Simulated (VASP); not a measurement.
# YAl3 (Pm-3m) in VASP: notebook

YAl3 is run at these levels: r2SCAN; tasks: single point, relaxation of volume and atoms at fixed shape.

All numbers are computed with VASP 6.6.1; they aren't measurements. Logs are shortened: lines on timing, memory, paths and dates and some standing lists are left out, and cuts for length are marked.

## 1. The cell of the first run

It takes space group Pm-3m (No. 221, cubic). Conventional cell: a = 4.242 Å, b = 4.242 Å, c = 4.242 Å, α = 90.00°, β = 90.00°, γ = 90.00°. Within 3.9 Å of Y (site symmetry m-3m) lie 12 Al at 3.00 Å. Al (site symmetry 4/mmm) has 4 Y at 3.00 Å and 8 Al at 3.00 Å within 3.9 Å.

## 2. Single point, r2SCAN

POSCAR

```
YAl3
1.0
    4.2421147366      0.0000000000      0.0000000000
    0.0000000000      4.2421147366      0.0000000000
    0.0000000000      0.0000000000      4.2421147366
Y Al
1 3
Direct
    0.0000000000      0.0000000000      0.0000000000
    0.0000000000      0.5000000000      0.5000000000
    0.5000000000      0.5000000000      0.0000000000
    0.5000000000      0.0000000000      0.5000000000
```

INCAR.step1

```
SYSTEM = YAl3
ALGO     = Normal         ! electronic algorithm
EDIFF    = 1E-4           ! SCF threshold, eV
ENCUT    = 520            ! plane-wave cutoff, eV
GGA      = PE             ! functional
ISMEAR   = -1             ! smearing method
LASPH    = .True.         ! aspherical terms in the spheres
LCHARG   = .False.        ! write CHGCAR
LREAL    = .False.        ! projectors in reciprocal space
LWAVE    = .True.         ! write WAVECAR
NBANDS   = 18             ! bands
NELM     = 60             ! most SCF steps
PREC     = Accurate       ! precision mode
SIGMA    = 0.05           ! smearing width, eV
```

INCAR.step2

```
SYSTEM = YAl3
ALGO     = Normal         ! electronic algorithm
EDIFF    = 1E-6           ! SCF threshold, eV
ENCUT    = 520            ! plane-wave cutoff, eV
ISIF     = 2              ! what is computed and relaxed
ISMEAR   = -1             ! smearing method
ISTART   = 1            
LASPH    = .True.         ! aspherical terms in the spheres
LCHARG   = .True.         ! write CHGCAR
LELF     = .True.         ! ELF
LMIXTAU  = .True.       
LREAL    = .False.        ! projectors in reciprocal space
LVHAR    = .True.       
LWAVE    = .False.        ! write WAVECAR
METAGGA  = R2SCAN         ! meta-GGA
NBANDS   = 18             ! bands
NELM     = 60             ! most SCF steps
PREC     = Accurate       ! precision mode
SIGMA    = 0.05           ! smearing width, eV
```

KPOINTS

```
k-points
0
Gamma
  5 5 5
  0 0 0
```

Potentials or basis: VASP PAW PBE potentials, release 64 (Y_sv, Al).

On the command line:

```
cat potpaw_PBE.64/Y_sv/POTCAR potpaw_PBE.64/Al/POTCAR > POTCAR
cp INCAR.step1 INCAR
mpirun -np 1 vasp_std > vasp.out
cp INCAR.step2 INCAR
mpirun -np 1 vasp_std > vasp.out
```

OUTCAR:

```text
SYSTEM = YAl3
   EDIFF = 1E-6
   ENCUT = 520
   ISIF = 2
   ISMEAR = -1
   ISTART = 1
   LASPH = .True.
   LREAL = .False.
   METAGGA = R2SCAN
   NELM = 60
   PREC = Accurate

 ion  position               nearest neighbor table
   1  0.000  0.000  0.000-   2 3.00   3 3.00   4 3.00   2 3.00   4 3.00   2 3.00   3 3.00   2 3.00
                             3 3.00   4 3.00   4 3.00   3 3.00
   2  0.000  0.500  0.500-   1 3.00   3 3.00   4 3.00   1 3.00   3 3.00   1 3.00   4 3.00   1 3.00
                             3 3.00   4 3.00   3 3.00   4 3.00
   3  0.500  0.500  0.000-   1 3.00   2 3.00   4 3.00   2 3.00   4 3.00   1 3.00   4 3.00   4 3.00
                             1 3.00   2 3.00   2 3.00   1 3.00
   4  0.500  0.000  0.500-   1 3.00   2 3.00   3 3.00   1 3.00   3 3.00   2 3.00   3 3.00   3 3.00
                             1 3.00   2 3.00   1 3.00   2 3.00

  LATTYP: Found a simple cubic cell.
 ALAT       =     4.2421147366

  Lattice vectors:

 A1 = (   4.2421147366,   0.0000000000,   0.0000000000)
 A2 = (   0.0000000000,   4.2421147366,   0.0000000000)
 A3 = (   0.0000000000,   0.0000000000,   4.2421147366)

Analysis of symmetry for initial positions (statically):
=====================================================================
 Subroutine PRICEL returns:
 Original cell was already a primitive cell.

 Routine SETGRP: Setting up the symmetry group for a
 simple cubic supercell.

 Subroutine GETGRP returns: Found 48 space group operations
 (whereof 48 operations were pure point group operations)
 out of a pool of 48 trial point group operations.

The static configuration has the point symmetry O_h .

Analysis of symmetry for dynamics (positions and initial velocities):
=====================================================================
 Subroutine PRICEL returns:
 Original cell was already a primitive cell.

 Routine SETGRP: Setting up the symmetry group for a
 simple cubic supercell.

 Subroutine GETGRP returns: Found 48 space group operations
 (whereof 48 operations were pure point group operations)
 out of a pool of 48 trial point group operations.

The dynamic configuration has the point symmetry O_h .

 Subroutine INISYM returns: Found 48 space group operations
 (whereof 48 operations are pure point group operations),
 and found     1 'primitive' translations

----------------------------------------------------------------------------------------

                                     Primitive cell

  volume of cell :      76.3391

  direct lattice vectors                    reciprocal lattice vectors
     4.242114737  0.000000000  0.000000000     0.235731483  0.000000000  0.000000000
     0.000000000  4.242114737  0.000000000     0.000000000  0.235731483  0.000000000
     0.000000000  0.000000000  4.242114737     0.000000000  0.000000000  0.235731483

  length of vectors
     4.242114737  4.242114737  4.242114737     0.235731483  0.235731483  0.235731483

  position of ions in fractional coordinates (direct lattice)
     0.000000000  0.000000000  0.000000000
     0.000000000  0.500000000  0.500000000
     0.500000000  0.500000000  0.000000000
     0.500000000  0.000000000  0.500000000

  ion indices of the primitive-cell ions
   primitive index   ion index
                 1           1
                 2           2
                 3           3
                 4           4

----------------------------------------------------------------------------------------

 KPOINTS: k-points

Automatic generation of k-mesh.
 Grid dimensions read from file:
 generate k-points for:    5    5    5

 Generating k-lattice:

  Cartesian coordinates                     Fractional coordinates (reciprocal lattice)
     0.047146297  0.000000000  0.000000000     0.200000000  0.000000000  0.000000000
     0.000000000  0.047146297  0.000000000     0.000000000  0.200000000  0.000000000
     0.000000000  0.000000000  0.047146297     0.000000000  0.000000000  0.200000000

  Length of vectors
     0.047146297  0.047146297  0.047146297

  Shift w.r.t. Gamma in fractional coordinates (k-lattice)
     0.000000000  0.000000000  0.000000000

 Subroutine IBZKPT returns following result:
 ===========================================

 Found     10 irreducible k-points:

 Following reciprocal coordinates:
            Coordinates               Weight
  0.000000  0.000000  0.000000      1.000000
  0.200000  0.000000  0.000000      6.000000
  0.400000  0.000000  0.000000      6.000000
  0.200000  0.200000  0.000000     12.000000
  0.400000  0.200000  0.000000     24.000000
  0.400000  0.400000  0.000000     12.000000
  0.200000  0.200000  0.200000      8.000000
  0.400000  0.200000  0.200000     24.000000
  0.400000  0.400000  0.200000     24.000000
  0.400000  0.400000  0.400000      8.000000
   k-points           NKPTS =     10   k-points in BZ     NKDIM =     10   number of bands    NBANDS=     18
   number of dos      NEDOS =    301   number of ions     NIONS =      4
   total plane-waves  NPLWV =  32768
   dimension x,y,z NGX =    32 NGY =   32 NGZ =   32
   dimension x,y,z NGXF=    64 NGYF=   64 NGZF=   64
   ions per type =               1   3
   NGX,Y,Z   is equivalent  to a cutoff of  12.54, 12.54, 12.54 a.u.
   NGXF,Y,Z  is equivalent  to a cutoff of  25.08, 25.08, 25.08 a.u.
 SYSTEM =  YAl3
   PREC   = accura    normal or accurate (medium, high low for compatibility)
   ISTART =      1    job   : 0-new  1-cont  2-samecut
   ICHARG =      0    charge: 1-file 2-atom 10-const
   ISPIN  =      1    spin polarized calculation?
   LNONCOLLINEAR =      F non collinear calculations
   LSORBIT =      F    spin-orbit coupling
   LASPH  =      T    aspherical Exc in radial PAW
   ENCUT  =  520.0 eV  38.22 Ry    6.18 a.u.   7.89  7.89  7.89*2*pi/ulx,y,z
   NELM   =     60;   NELMIN=  2; NELMDL=  0     # of ELM steps
   EDIFF  = 0.1E-05   stopping-criterion for ELM
   LREAL  =      F    real-space projection
   EDIFFG = 0.1E-04   stopping-criterion for IOM
   NSW    =      0    number of steps for IOM
   IBRION =     -1    ionic relax: 0-MD 1-quasi-New 2-CG
   NFREE  =      0    steps in history (QN), initial steepest desc. (CG)
   ISIF   =      2    stress and relaxation
   ISYM   =      2    0-nonsym 1-usesym 2-fastsym
   POTIM  = 0.5000    time-step for ionic-motion
   TEBEG  =    0.0;   TEEND  =   0.0 temperature during run
   PSTRESS=    0.0 pullay stress
   NELECT =      20.0000    total number of electrons
   NUPDOWN=      -1.0000    fix difference up-down
   EMIN   =  10.00;   EMAX   =-10.00  energy-range for DOS
   EFERMI =   0.00;   METHOD = LEGACY
   ISMEAR =    -1;   SIGMA  =   0.05  broadening in eV -4-tet -1-fermi 0-gaus
   EFERMI_NEDOS =   21; number of points for ismear=-14 and -15
   IALGO  =     38    algorithm
   IMIX   =      4    mixing-type and parameters
     AMIX     =   0.40;   BMIX     =  1.00
     AMIX_MAG =   1.60;   BMIX_MAG =  1.00
  volume/ion in A,a.u.               =      19.08       128.79
  Fermi-wavevector in a.u.,A,eV,Ry     =   1.047536  1.979557 14.930113  1.097332
  Thomas-Fermi vector in A             =   2.182421
   LORBIT       =      0    0 simple, 1 ext, 2 COOP (PROOUT), +10 PAW based schemes
   METAGGA = R2SCAN    functional components
   LHFCALC =     F    Hartree Fock is set to
   AEXX    =    0.0000 exact exchange contribution
   IVDW    =     0    specifies the selected vdW correction
   LEPSILON=     F    determine dielectric tensor
   LRPA    =     F    only Hartree local field effects (RPA)
 non-spin polarized calculation
  energy-cutoff  :      520.00
  volume of cell :       76.34
 maximum number of plane-waves:      2103
 NGX is ok and might be reduce to    32
   NGX = 15   NGY = 15   NGZ = 15

 number of electron      20.0000003 magnetization

 Free energy of the ion-electron system (eV)
  ---------------------------------------------------
  ext. energy  EPLUGINS =         0.00000000
  ---------------------------------------------------
  free energy    TOTEN  =       -42.28508780 eV

  energy without entropy =      -42.27022157  energy(sigma->0) =      -42.27765468

 E-fermi :   6.6728     XC(G=0): -10.9073

 val. band max:        5.9692044594   @ k =   0.4000   0.4000   0.2000
 cond. band min:       6.6944913711   @ k =   0.4000   0.2000   0.0000
 fundamental gap:      0.7252869117
 Fermi energy:         6.6728213678

 k-point     1 :       0.0000    0.0000    0.0000
  band No.  band energies     occupation
      1     -36.8056      2.00000
      2     -16.2797      2.00000
      3     -16.2797      2.00000
      4     -16.2797      2.00000
      5      -3.4422      2.00000
      6       3.5058      2.00000
[... 10 lines left out ...]
     17      11.1701      0.00000
     18      12.4540      0.00000

 k-point     2 :       0.2000    0.0000    0.0000
  band No.  band energies     occupation
      1     -36.8043      2.00000
      2     -16.3170      2.00000
      3     -16.2764      2.00000
      4     -16.2764      2.00000
      5      -3.0491      2.00000
      6       1.9558      2.00000
[... 10 lines left out ...]
     17      12.3244      0.00000
     18      12.9350      0.00000

 k-point     3 :       0.4000    0.0000    0.0000
  band No.  band energies     occupation
      1     -36.8022      2.00000
      2     -16.3766      2.00000
      3     -16.2712      2.00000
      4     -16.2712      2.00000
      5      -1.9525      2.00000
      6      -0.1149      2.00000
[... 10 lines left out ...]
     17      11.8085      0.00000
     18      12.1321      0.00000

 k-point     4 :       0.2000    0.2000    0.0000
  band No.  band energies     occupation
      1     -36.8030      2.00000
      2     -16.3149      2.00000
      3     -16.3106      2.00000
      4     -16.2732      2.00000
      5      -2.6737      2.00000
      6       2.1293      2.00000
[... 10 lines left out ...]
     17      11.5989      0.00000
     18      12.3526      0.00000

 k-point     5 :       0.4000    0.2000    0.0000
  band No.  band energies     occupation
      1     -36.8010      2.00000
      2     -16.3708      2.00000
      3     -16.3059      2.00000
      4     -16.2680      2.00000
      5      -1.6403      2.00000
      6       0.2158      2.00000
[... 10 lines left out ...]
     17      11.9126      0.00000
     18      12.7452      0.00000

 k-point     6 :       0.4000    0.4000    0.0000
  band No.  band energies     occupation
      1     -36.7990      2.00000
      2     -16.3621      2.00000
      3     -16.3605      2.00000
      4     -16.2630      2.00000
      5      -0.8429      2.00000
      6       0.9905      2.00000
[... 10 lines left out ...]
     17      12.2108      0.00000
     18      13.2259      0.00000

 k-point     7 :       0.2000    0.2000    0.2000
  band No.  band energies     occupation
      1     -36.8018      2.00000
      2     -16.3127      2.00000
      3     -16.3066      2.00000
      4     -16.3066      2.00000
      5      -2.3153      2.00000
      6       2.3052      2.00000
[... 10 lines left out ...]
     17      12.0912      0.00000
     18      12.2822      0.00000

 k-point     8 :       0.4000    0.2000    0.2000
  band No.  band energies     occupation
      1     -36.7998      2.00000
      2     -16.3651      2.00000
      3     -16.3037      2.00000
      4     -16.3000      2.00000
      5      -1.3388      2.00000
      6       0.5301      2.00000
[... 10 lines left out ...]
     17      12.2812      0.00000
     18      12.9632      0.00000

 k-point     9 :       0.4000    0.4000    0.2000
  band No.  band energies     occupation
      1     -36.7979      2.00000
      2     -16.3567      2.00000
      3     -16.3551      2.00000
      4     -16.2953      2.00000
      5      -0.5514      2.00000
      6       1.2732      2.00000
[... 10 lines left out ...]
     17      11.4944      0.00000
     18      13.6533      0.00000

 k-point    10 :       0.4000    0.4000    0.4000
  band No.  band energies     occupation
      1     -36.7960      2.00000
      2     -16.3485      2.00000
      3     -16.3464      2.00000
      4     -16.3464      2.00000
      5       0.2388      2.00000
      6       1.4966      2.00000
[... 10 lines left out ...]
     17      12.4193      0.00000
     18      14.7081      0.00000

------------------------ aborting loop because EDIFF is reached ----------------------------------------

  FORCE on cell =-STRESS in cart. coord.  units (eV):
  Direction    XX          YY          ZZ          XY          YZ          ZX
  --------------------------------------------------------------------------------------
  -------------------------------------------------------------------------------------
  Total       -0.0715017     -0.0715017     -0.0715017     -0.0000000     -0.0000000      0.0000000
  in kB       -1.5006511     -1.5006511     -1.5006511     -0.0000000     -0.0000000      0.0000000
  external PRESSURE =      -1.5006511 kB  Pullay stress =       0.0000000 kB

 VOLUME and BASIS-vectors are now :
 -----------------------------------------------------------------------------
  energy-cutoff  :      520.00
  volume of cell :       76.34
      direct lattice vectors                 reciprocal lattice vectors
     4.242114737  0.000000000  0.000000000     0.235731483  0.000000000  0.000000000
     0.000000000  4.242114737  0.000000000     0.000000000  0.235731483  0.000000000
     0.000000000  0.000000000  4.242114737     0.000000000  0.000000000  0.235731483

 POSITION                                       TOTAL-FORCE (eV/Angst)
 -----------------------------------------------------------------------------------
      0.00000      0.00000      0.00000         0.000000      0.000000      0.000000
      0.00000      2.12106      2.12106         0.000000      0.000000      0.000000
      2.12106      2.12106      0.00000         0.000000      0.000000      0.000000
      2.12106      0.00000      2.12106         0.000000      0.000000      0.000000
 -----------------------------------------------------------------------------------
    total drift:                               -0.000000      0.000000      0.000000

  FREE ENERGIE OF THE ION-ELECTRON SYSTEM (eV)
  ---------------------------------------------------
  free  energy   TOTEN  =       -42.2850878004 eV

  energy  without entropy=      -42.2702215690  energy(sigma->0) =      -42.27765468
```

It took 22 s on 1 thread of Intel Xeon 6975P-C (Granite Rapids), shared host; peak memory 0.19 GiB.

Results:

| Item | Value |
| --- | --- |
| Free energy | -42.2851 eV |
| Pressure | -0.2 GPa |
| Band gap on the k mesh | zero (band 10 reaches 7.18 eV, above the bottom of band 11 at 4.22 eV) |

Levels at points of the mesh, in eV from the Fermi level:
```
           k point  band 6  band 7  band 8  band 9  band 10  band 11  band 12  band 13  band 14  band 15
(0.00, 0.00, 0.00)   -3.17   -3.17   -1.83   -1.83    -1.83     1.67     1.67     1.67     1.72     4.50
```

Caveat: the PAW data sets were made with another functional, which shifts forces and pressure a little.

## 3. Relaxation of volume and atoms at fixed shape, r2SCAN

POSCAR

```
YAl3
1.0
    4.2400305600      0.0000000000      0.0000000000
    0.0000000000      4.2400305600      0.0000000000
    0.0000000000      0.0000000000      4.2400305600
Y Al
1 3
Direct
    0.0000000000      0.0000000000      0.0000000000
    0.0000000000      0.5000000000      0.5000000000
    0.5000000000      0.5000000000      0.0000000000
    0.5000000000      0.0000000000      0.5000000000
```

INCAR.step1

```
SYSTEM = YAl3
PREC     = Accurate       ! precision mode
ENCUT    = 600            ! plane-wave cutoff, eV
ISMEAR   = -1             ! smearing method
SIGMA    = 0.05           ! smearing width, eV
LREAL    = .FALSE.        ! projectors in reciprocal space
LASPH    = .TRUE.         ! aspherical terms in the spheres
NELM     = 80             ! most SCF steps
GGA      = PE             ! functional
ALGO     = Normal         ! electronic algorithm
EDIFF    = 1E-4           ! SCF threshold, eV
LWAVE    = .TRUE.         ! write WAVECAR
LCHARG   = .FALSE.        ! write CHGCAR
```

INCAR.step2

```
SYSTEM = YAl3
PREC     = Accurate       ! precision mode
ENCUT    = 600            ! plane-wave cutoff, eV
EDIFF    = 1E-7           ! SCF threshold, eV
ISMEAR   = -1             ! smearing method
SIGMA    = 0.05           ! smearing width, eV
LREAL    = .FALSE.        ! projectors in reciprocal space
LASPH    = .TRUE.         ! aspherical terms in the spheres
NELM     = 80             ! most SCF steps
ALGO     = Normal         ! electronic algorithm
ISIF     = 8              ! what is computed and relaxed
LWAVE    = .FALSE.        ! write WAVECAR
LCHARG   = .FALSE.        ! write CHGCAR
METAGGA  = R2SCAN         ! meta-GGA
LMIXTAU  = .TRUE.       
IBRION   = 2              ! ionic algorithm
NSW      = 60             ! ionic steps
EDIFFG   = -0.02          ! ionic threshold
ISTART   = 1
```

KPOINTS

```
Automatic mesh
0
G
  5 5 5
  0 0 0
```

Potentials or basis: VASP PAW PBE potentials, release 64 (Y_sv, Al).

On the command line:

```
cat potpaw_PBE.64/Y_sv/POTCAR potpaw_PBE.64/Al/POTCAR > POTCAR
cp INCAR.step1 INCAR
mpirun -np 1 vasp_std > vasp.out
cp INCAR.step2 INCAR
mpirun -np 1 vasp_std > vasp.out
```

Run time: 30 s. Hardware: 1 thread of Intel Xeon 6975P-C (Granite Rapids), shared host; peak memory 0.23 GiB.

The run converged. Its results:

- Free energy: -42.2854 eV
- Pressure after relaxing: 0.0 GPa
- Band gap on the k mesh: zero (band 10 reaches 7.20 eV, above the bottom of band 11 at 4.23 eV)

Final structure:
```xyz
4
Lattice="4.2400 0.0000 0.0000 0.0000 4.2400 0.0000 0.0000 0.0000 4.2400" Properties=species:S:1:pos:R:3 pbc="T T T"
Y     0.0000    0.0000    0.0000
Al    0.0000    2.1200    2.1200
Al    2.1200    2.1200    0.0000
Al    2.1200    0.0000    2.1200
```

Levels at points of the mesh, in eV from the Fermi level:
```tsv
k point	band 7	band 8	band 9	band 10	band 11	band 12	band 13	band 14
(0.00, 0.00, 0.00)	-3.17	-1.83	-1.83	-1.83	1.67	1.67	1.67	1.72
```

Caveat: the relaxation stopped at its first step, so nothing moved; the PAW data sets were made with another functional, which shifts forces and pressure a little.
